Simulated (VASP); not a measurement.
**RbCaH3: single point with r2SCAN**

Crystal: RbCaH3.

```xyz
5
Lattice="4.5470 0.0000 0.0000 0.0000 4.5470 0.0000 0.0000 0.0000 4.5470" Properties=species:S:1:pos:R:3 pbc="T T T"
Rb   -0.0577   -0.0577   -0.0577
Ca    2.2735    2.2735    2.2735
H     0.0000    2.2735    2.2735
H     2.2735    0.0000    2.2735
H     2.2735    2.2735    0.0000
```

This cell differs from its parent crystal: all Rb atoms moved -0.100 Å, as atom 1 along Cartesian [1 1 1].

```json
{
 "Program": "VASP 6.6.1",
 "Task": "single point",
 "Functional": "r2SCAN",
 "Potentials or basis": "VASP PAW PBE potentials, release 64 (Rb_sv, Ca_sv, H)",
 "Cutoff": "520 eV",
 "k mesh": "6 × 6 × 6",
 "Occupations": "gaussian, width 0.05 eV",
 "Spin": "no spin polarisation"
}
```

```
Pressure               : -0.4 GPa
Largest force          : 0.113 eV/Å
Band gap on the k mesh : 3.78 eV, direct
```

Forces on the atoms (eV/Å):
```
Rb   0.065  0.065  0.065
Ca  -0.053 -0.053 -0.053
H   -0.016  0.002  0.002
H    0.002 -0.016  0.002
H    0.002  0.002 -0.016
```

Levels at points of the mesh, in eV from the valence-band top:
```csv
k point,band 7,band 8,band 9,band 10,band 11,band 12,band 13,band 14,band 15,band 16
"(0.00, 0.00, 0.00)",-9.62,-9.62,-2.65,-0.33,-0.33,6.87,6.87,6.87,7.93,7.93
"(0.50, 0.00, 0.00)",-9.61,-9.61,-1.45,-0.62,-0.12,6.25,6.32,6.58,6.90,7.09
"(0.50, 0.50, 0.00)",-9.76,-9.59,-1.08,0.00,0.00,3.78,5.72,5.72,6.50,7.09
"(0.50, 0.50, 0.50)",-9.74,-9.74,-0.18,-0.18,-0.17,5.03,5.03,5.03,6.55,7.13
```

Run time: 100 s on 1 thread of Intel(R) Xeon(R) 6975P-C (Granite Rapids), on a shared host, peak memory 0.24 GiB.

Caveat: the cell differs from its parent crystal (all Rb atoms moved -0.100 Å, as atom 1 along Cartesian [1 1 1]); the PAW data sets were made with another functional, which shifts forces and pressure a little. A k mesh can miss the band edges.
